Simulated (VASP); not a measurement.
# Si31O (a cell with a defect) in VASP: electric field gradients with HSE06

Aim: the electric field gradients of Si31O (a cell with a defect) with HSE06.

Program: VASP 6.6.1. These are calculated values, not measurements. Logs are shortened: lines on timing, memory, paths and dates and some standing lists are left out, and cuts for length are marked.

### Step 1. The cell of the first run

The cell holds a defect, 32 atoms: a = 9.474 Å, b = 9.474 Å, c = 9.474 Å, α = 109.47°, β = 109.47°, γ = 109.47°.

### Step 2. Electric field gradients, HSE06, collinear spin

POSCAR

```
Si31O
1.0
   -5.4700139511      5.4700139511      5.4700139511
    5.4700139511     -5.4700139511      5.4700139511
    5.4700139511      5.4700139511     -5.4700139511
Si O
31 1
Direct
    0.0032157071     -0.0010412670      0.2471059634
    0.0032324108      0.2477180865     -0.0015997365
   -0.0094371921      0.4926250619      0.7408393224
   -0.0094554666      0.7414299832      0.4920637185
    0.2356550351     -0.0131366033     -0.0137044665
    0.2472459347      0.2464012121      0.7425798672
    0.2829128941      0.5252583142      0.5246564791
    0.2472244106      0.7431877830      0.2458547873
    0.4969027654      0.0035086139      0.7467226643
    0.4969770612      0.2487830237      0.4855769252
    0.4969717491      0.4860865886      0.2479944815
    0.4969003932      0.7472798585      0.0029721720
    0.7466540598     -0.0071452587      0.4955561566
    0.7581968312      0.2481379578      0.2475790455
    0.7466128999      0.4960608965     -0.0077566073
    0.7106765892      0.7390003639      0.7384273721
   -0.0030582402     -0.0057334418      0.4936515232
    0.0241892250      0.2614464893      0.2608639820
   -0.0030547553      0.4942497150     -0.0063131785
   -0.0304176027      0.7341354938      0.7335608949
    0.2503274292     -0.0064436109      0.2438959293
    0.2502908239      0.2444342785     -0.0070725706
    0.2469406113      0.4995241548      0.7506422723
    0.2469009735      0.7512297484      0.4989599936
    0.4969266444     -0.0039310094     -0.0044875281
    0.4969198198      0.2503352160      0.7372104400
    0.4969258879      0.7378696406      0.2498441137
    0.7468671672      0.0011008188      0.7489036139
    0.7435298655      0.2400959751      0.4904798632
    0.7435676401      0.4910459393      0.2395334241
    0.7468309080      0.7494200485      0.0005052570
    0.4967772217      0.5955358659      0.5947820924
```

INCAR.step1

```
ALGO = Normal
EDIFF = 1E-5
ENCUT = 520
GGA = PE
GGA_COMPAT = F
ISIF = 2
ISMEAR = -1
ISPIN = 2
LASPH = T
LCHARG = F
LORBIT = 11
LREAL = F
LWAVE = T
MAGMOM = 0 0 0 0 0 0.01 0 0.01 0.02 0.16 0.16 0.02 0.01 0 0.01 0 0.01 0 0.01 0 0 0 0 0 0.02 0.02 0.02 0 0 0 0 0
NBANDS = 91
NELECT = 131.0
NELM = 200
NUPDOWN = 1.0
PREC = Accurate
SIGMA = 0.01
```

INCAR.step2

```
ALGO = Normal
EDIFF = 1E-8
ENCUT = 520
GGA = PE
GGA_COMPAT = F
HFSCREEN = 0.2079
ISIF = 2
ISMEAR = -1
ISPIN = 2
ISTART = 1
LASPH = T
LCHARG = F
LEFG = T
LHFCALC = T
LORBIT = 11
LREAL = F
LWAVE = F
MAGMOM = 0 0 0 0 0 0.01 0 0.01 0.02 0.16 0.16 0.02 0.01 0 0.01 0 0.01 0 0.01 0 0 0 0 0 0.02 0.02 0.02 0 0 0 0 0
NBANDS = 91
NELECT = 131.0
NELM = 200
NUPDOWN = 1.0
PREC = Accurate
PRECFOCK = Fast
SIGMA = 0.01
```

KPOINTS

```
Automatic mesh
0
Gamma
  1 1 1
  0.25 0.25 0.25
```

Potentials or basis: VASP PAW PBE potentials, release 64 (Si, O).

Run with:

```bash
cat potpaw_PBE.64/Si/POTCAR potpaw_PBE.64/O/POTCAR > POTCAR
cp INCAR.step1 INCAR
mpirun -np 1 vasp_std > vasp.out
cp INCAR.step2 INCAR
mpirun -np 1 vasp_std > vasp.out
```

OUTCAR:

```text
EDIFF = 1E-8
   ENCUT = 520
   GGA = PE
   HFSCREEN = 0.2079
   ISIF = 2
   ISMEAR = -1
   ISPIN = 2
   ISTART = 1
   LASPH = T
   LHFCALC = T
   LORBIT = 11
   LREAL = F
   NELECT = 131.0
   NELM = 200
   NUPDOWN = 1.0
   PREC = Accurate
   PRECFOCK = Fast

 ion  position               nearest neighbor table
   1  0.003  0.999  0.247-  21 2.37  17 2.37  31 2.38  18 2.38
   2  0.003  0.248  0.998-  22 2.37  19 2.37  28 2.38  18 2.38
   3  0.991  0.493  0.741-  29 2.37  19 2.37  23 2.38  20 2.38
   4  0.991  0.741  0.492-  30 2.37  17 2.37  24 2.38  20 2.38
   5  0.236  0.987  0.986-  21 2.38  22 2.38  25 2.42  20 2.44
   6  0.247  0.246  0.743-  22 2.37  26 2.37  17 2.37  23 2.37
   7  0.283  0.525  0.525-  32 1.70  24 2.35  23 2.35  18 2.48
   8  0.247  0.743  0.246-  21 2.37  27 2.37  19 2.37  24 2.37
   9  0.497  0.004  0.747-  24 2.37  28 2.37  26 2.37  25 2.38
  10  0.497  0.249  0.486-  29 2.35  21 2.35  26 2.38
  11  0.497  0.486  0.248-  30 2.35  22 2.35  27 2.38
  12  0.497  0.747  0.003-  23 2.37  31 2.37  27 2.37  25 2.38
  13  0.747  0.993  0.496-  29 2.37  27 2.37  17 2.37  28 2.37
  14  0.758  0.248  0.248-  30 2.38  29 2.38  25 2.42  18 2.44
  15  0.747  0.496  0.992-  30 2.37  26 2.37  19 2.37  31 2.37
  16  0.711  0.739  0.738-  32 1.70  28 2.35  31 2.35  20 2.48
  17  0.997  0.994  0.494-   4 2.37   1 2.37  13 2.37   6 2.37
[... 12 lines left out ...]
  30  0.744  0.491  0.240-  11 2.35   4 2.37  15 2.37  14 2.38
  31  0.747  0.749  0.001-  16 2.35  12 2.37  15 2.37   1 2.38
  32  0.497  0.596  0.595-  16 1.70   7 1.70

  LATTYP: Found a body centered cubic cell.
 ALAT       =    10.9400279022

  Lattice vectors:

 A1 = (  -5.4700139511,   5.4700139511,   5.4700139511)
 A2 = (   5.4700139511,  -5.4700139511,   5.4700139511)
 A3 = (   5.4700139511,   5.4700139511,  -5.4700139511)

Analysis of symmetry for initial positions (statically):
=====================================================================
 Subroutine PRICEL returns:
 Original cell was already a primitive cell.

 Routine SETGRP: Setting up the symmetry group for a
 body centered cubic supercell.

 Subroutine GETGRP returns: Found  1 space group operations
 (whereof  1 operations were pure point group operations)
 out of a pool of 48 trial point group operations.

The static configuration has the point symmetry C_1 .

Analysis of symmetry for dynamics (positions and initial velocities):
=====================================================================
 Subroutine PRICEL returns:
 Original cell was already a primitive cell.

 Routine SETGRP: Setting up the symmetry group for a
 body centered cubic supercell.

 Subroutine GETGRP returns: Found  1 space group operations
 (whereof  1 operations were pure point group operations)
 out of a pool of 48 trial point group operations.

The dynamic configuration has the point symmetry C_1 .

Analysis of structural, dynamic, and magnetic symmetry:
=====================================================================
 Subroutine PRICEL returns:
 Original cell was already a primitive cell.

 Routine SETGRP: Setting up the symmetry group for a
 body centered cubic supercell.

 Subroutine GETGRP returns: Found  1 space group operations
 (whereof  1 operations were pure point group operations)
 out of a pool of 48 trial point group operations.

The overall configuration has the point symmetry C_1 .

 Subroutine INISYM returns: Found  1 space group operations
 (whereof  1 operations are pure point group operations),
 and found     1 'primitive' translations

----------------------------------------------------------------------------------------

                                     Primitive cell

  volume of cell :     654.6743

[... 171 lines left out ...]

 Free energy of the ion-electron system (eV)
  ---------------------------------------------------
  ext. energy  EPLUGINS =         0.00000000
  ---------------------------------------------------
  free energy    TOTEN  =      -194.25171300 eV

  energy without entropy =     -194.25171300  energy(sigma->0) =     -194.25171300

 E-fermi :   5.1883     XC(G=0):  -7.7577

 val. band max:        5.5796280031   @ k =   0.2500   0.2500   0.2500
 cond. band min:       6.5225459047   @ k =   0.2500   0.2500   0.2500
 fundamental gap:      0.9429179016
 Fermi energy:         5.8809315667

 spin component 1

 k-point     1 :       0.2500    0.2500    0.2500
  band No.  band energies     occupation
      1     -17.3234      1.00000
      2      -7.2695      1.00000
      3      -7.2044      1.00000
      4      -7.1417      1.00000
      5      -6.7484      1.00000
      6      -6.1212      1.00000
[... 69 lines left out ...]
     76       7.4561      0.00000
     77       7.4901      0.00000
 Fermi energy:         5.1883242675

 spin component 2

 k-point     1 :       0.2500    0.2500    0.2500
  band No.  band energies     occupation
      1     -17.3149      1.00000
      2      -7.2625      1.00000
      3      -7.1661      1.00000
      4      -7.1114      1.00000
      5      -6.7099      1.00000
      6      -6.1189      1.00000
[... 69 lines left out ...]
     76       7.4821      0.00000
     77       7.5136      0.00000
 [bands above 77 left out]

------------------------ aborting loop because EDIFF is reached ----------------------------------------

  FORCE on cell =-STRESS in cart. coord.  units (eV):
  Direction    XX          YY          ZZ          XY          YZ          ZX
  --------------------------------------------------------------------------------------
  -------------------------------------------------------------------------------------
  Total        4.2701938     -6.2209083     -6.2218310     -0.0535407     -6.5168023     -0.0534484
  in kB       10.4503991    -15.2243615    -15.2266197     -0.1310297    -15.9484998     -0.1308036
  external PRESSURE =      -6.6668607 kB  Pullay stress =       0.0000000 kB

 VOLUME and BASIS-vectors are now :
 -----------------------------------------------------------------------------
  energy-cutoff  :      520.00
  volume of cell :      654.67
      direct lattice vectors                 reciprocal lattice vectors
    -5.470013951  5.470013951  5.470013951     0.000000000  0.091407445  0.091407445
     5.470013951 -5.470013951  5.470013951     0.091407445  0.000000000  0.091407445
     5.470013951  5.470013951 -5.470013951     0.091407445  0.091407445  0.000000000

 POSITION                                       TOTAL-FORCE (eV/Angst)
 -----------------------------------------------------------------------------------
      6.79840     -4.09506      4.13024        -0.005130      0.008293      0.004530
      6.79860      4.12392     -4.08856        -0.004573      0.004275      0.008434
      1.32868      6.77613      4.06066        -0.005004     -0.005547     -0.005396
      1.32894      4.05426      6.78233        -0.004722     -0.005984     -0.004664
      9.50417      1.28593      1.29214         0.049334      0.007751      0.007715
      4.05730      4.06654     -1.36167         0.000990      0.003660     -0.017755
[... 24 lines left out ...]
      0.01693     -0.01140      8.18175         0.004796     -0.020078     -0.013922
      3.79368      2.71326      2.72150         0.269468      0.001292     -0.000606
 -----------------------------------------------------------------------------------
    total drift:                               -0.000161     -0.000007     -0.000016

  FREE ENERGIE OF THE ION-ELECTRON SYSTEM (eV)
  ---------------------------------------------------
  free  energy   TOTEN  =      -194.2517130022 eV

  energy  without entropy=     -194.2517130022  energy(sigma->0) =     -194.25171300

 Electric field gradients (V/A^2)
---------------------------------------------------------------------
 ion       V_xx      V_yy      V_zz      V_xy      V_xz      V_yz
---------------------------------------------------------------------
   1       1.287     2.719    -4.007     5.786     3.702    -0.243
   2       1.285    -4.006     2.721     3.684     5.755    -0.228
   3       1.284    -4.003     2.719    -3.729    -5.752    -0.245
   4       1.283     2.724    -4.006    -5.731    -3.703    -0.228
   5      -2.217     1.106     1.111     1.135     1.160    11.736
   6       2.311     2.195    -4.506     2.678     2.842    -0.888
[... 24 lines left out ...]
  31       3.015    -3.444     0.429    -2.349     2.749     3.636
  32     -50.614    25.322    25.292     0.008    -0.102    93.139
---------------------------------------------------------------------

 Electric field gradients after diagonalization (V/A^2)
 (convention: |V_zz| > |V_xx| > |V_yy|)
----------------------------------------------------------------------
 ion       V_xx      V_yy      V_zz     asymmetry (V_yy - V_xx)/ V_zz
----------------------------------------------------------------------
   1      -7.036    -1.242     8.278       0.700
   2      -7.000    -1.247     8.247       0.698
   3      -7.045    -1.205     8.251       0.708
   4      -7.008    -1.222     8.230       0.703
   5     -10.628    -2.389    13.017       0.633
   6       5.167     0.769    -5.937       0.741
[... 24 lines left out ...]
  31       4.760     2.078    -6.838       0.392
  32     -67.832   -50.614   118.446       0.145
----------------------------------------------------------------------

           NMR quadrupolar parameters

 Cq : quadrupolar parameter    Cq=e*Q*V_zz/h
 eta: asymmetry parameters     (V_yy - V_xx)/ V_zz
 Q  : nuclear electric quadrupole moment in mb (millibarn)
----------------------------------------------------------------------
 ion       Cq(MHz)       eta       Q (mb)
----------------------------------------------------------------------
   1       0.020       0.700       1.000
   2       0.020       0.698       1.000
   3       0.020       0.708       1.000
   4       0.020       0.703       1.000
   5       0.031       0.633       1.000
   6      -0.014       0.741       1.000
[... 24 lines left out ...]
  31      -0.017       0.392       1.000
  32       0.286       0.145       1.000
----------------------------------------------------------------------

 total charge

# of ion       s       p       d       tot
------------------------------------------
    1        0.753   0.959   0.000   1.712
    2        0.753   0.959   0.000   1.712
    3        0.753   0.959   0.000   1.712
    4        0.753   0.959   0.000   1.712
    5        0.755   0.933   0.000   1.688
    6        0.755   0.959   0.000   1.713
[... 24 lines left out ...]
   31        0.754   0.972   0.000   1.726
   32        1.569   3.592   0.000   5.161
--------------------------------------------------
tot         24.972  32.936   0.000  57.908

 magnetization (x)

# of ion       s       p       d       tot
------------------------------------------
    1        0.001   0.001   0.000   0.002
    2        0.001   0.001   0.000   0.002
    3        0.001   0.001   0.000   0.002
    4        0.001   0.001   0.000   0.002
    5       -0.001  -0.000   0.000  -0.001
    6        0.002   0.007   0.000   0.009
[... 24 lines left out ...]
   31        0.000   0.001   0.000   0.001
   32       -0.002   0.007   0.000   0.005
--------------------------------------------------
tot          0.090   0.322   0.000   0.412
```

It took 44 min on 1 thread of Intel Xeon 8259CL, shared host; peak memory 1.2 GiB.

Results:

* Free energy: -194.2517 eV
* Largest force: 0.386 eV/Å
* Net moment: 1.00 μB per cell
* Site moments: Si +0.00, -0.00, +0.01, +0.15 (each value once); O +0.01 μB
* Largest electric field gradient by atom: Si +8.3, +8.2, +13.0, -5.9, +40.4, +5.7, +13.3, +13.5, -8.7, +14.6, +14.7, -8.1, -6.8, +10.0, -7.1, -7.0, -6.9 (each value once); O +118.4 V/Å²
* Valence electrons inside the program's atomic spheres: Si 1.71, 1.69, 1.61, 1.72, 1.68, 1.73 (each value once); O 5.16

Forces on the atoms (eV/Å):
```
Si  -0.005  0.008  0.005
Si  -0.005  0.004  0.008
Si  -0.005 -0.006 -0.005
Si  -0.005 -0.006 -0.005
Si   0.049  0.008  0.008
Si   0.001  0.004 -0.018
Si  -0.031  0.272  0.272
Si   0.001 -0.018  0.004
Si  -0.005 -0.007  0.009
Si  -0.085  0.037 -0.040
Si  -0.077 -0.042  0.038
Si  -0.005  0.008 -0.006
Si   0.001 -0.006  0.018
Si   0.048 -0.009 -0.010
Si   0.001  0.018 -0.004
Si  -0.027 -0.269 -0.268
Si   0.007 -0.001 -0.002
Si  -0.064 -0.020 -0.021
Si   0.006 -0.001 -0.001
Si  -0.065  0.022  0.020
Si   0.006  0.004 -0.006
Si   0.003 -0.007  0.003
Si   0.003  0.013  0.020
Si   0.002  0.021  0.013
Si  -0.033 -0.001  0.000
Si  -0.001  0.007 -0.006
Si  -0.006 -0.004  0.005
Si   0.004 -0.014 -0.020
Si   0.007  0.008 -0.004
Si   0.004 -0.004  0.009
Si   0.005 -0.020 -0.014
O    0.269  0.001 -0.001
```

Electric field gradients, principal values (V/Å²):
```tsv
atom	least	middle	greatest (by size)
1 Si	-1.242	-7.036	8.278
2 Si	-1.247	-7.000	8.247
3 Si	-1.205	-7.045	8.251
4 Si	-1.222	-7.008	8.230
5 Si	-2.389	-10.628	13.017
6 Si	0.769	5.167	-5.937
7 Si	-5.892	-34.535	40.427
8 Si	0.758	5.146	-5.904
9 Si	-1.231	-4.428	5.659
10 Si	-3.230	-10.059	13.289
11 Si	-3.257	-10.232	13.490
12 Si	-1.241	-4.442	5.683
13 Si	0.765	5.125	-5.891
14 Si	-2.371	-10.609	12.980
15 Si	0.781	5.154	-5.935
16 Si	-5.914	-34.460	40.373
17 Si	1.766	6.980	-8.747
18 Si	-7.115	-7.526	14.641
19 Si	1.766	6.979	-8.746
20 Si	-7.116	-7.564	14.680
21 Si	2.916	5.145	-8.061
22 Si	2.905	5.151	-8.056
23 Si	2.048	4.744	-6.792
24 Si	2.054	4.745	-6.799
25 Si	-3.804	-6.204	10.008
26 Si	0.545	6.508	-7.053
27 Si	0.449	6.559	-7.009
28 Si	2.091	4.769	-6.860
29 Si	2.951	5.102	-8.053
30 Si	2.929	5.123	-8.052
31 Si	2.078	4.760	-6.838
32 O	-50.614	-67.832	118.446
```

Caveat: the k points lie up to 0.81 Å⁻¹ apart, too coarse for converged energies, forces and pressures; the cell carries a net charge on a neutralising background, which shifts energy and pressure; the cell is charged against a uniform background, so pressure and absolute levels hang on convention; without QUAD_EFG the Cq values of the log hold for a quadrupole moment of 1 mb, not for the nuclei; the PAW data sets were made with another functional, which shifts forces and pressure a little; the total moment is fixed, so each spin has its own Fermi level and the state may be an excited one.
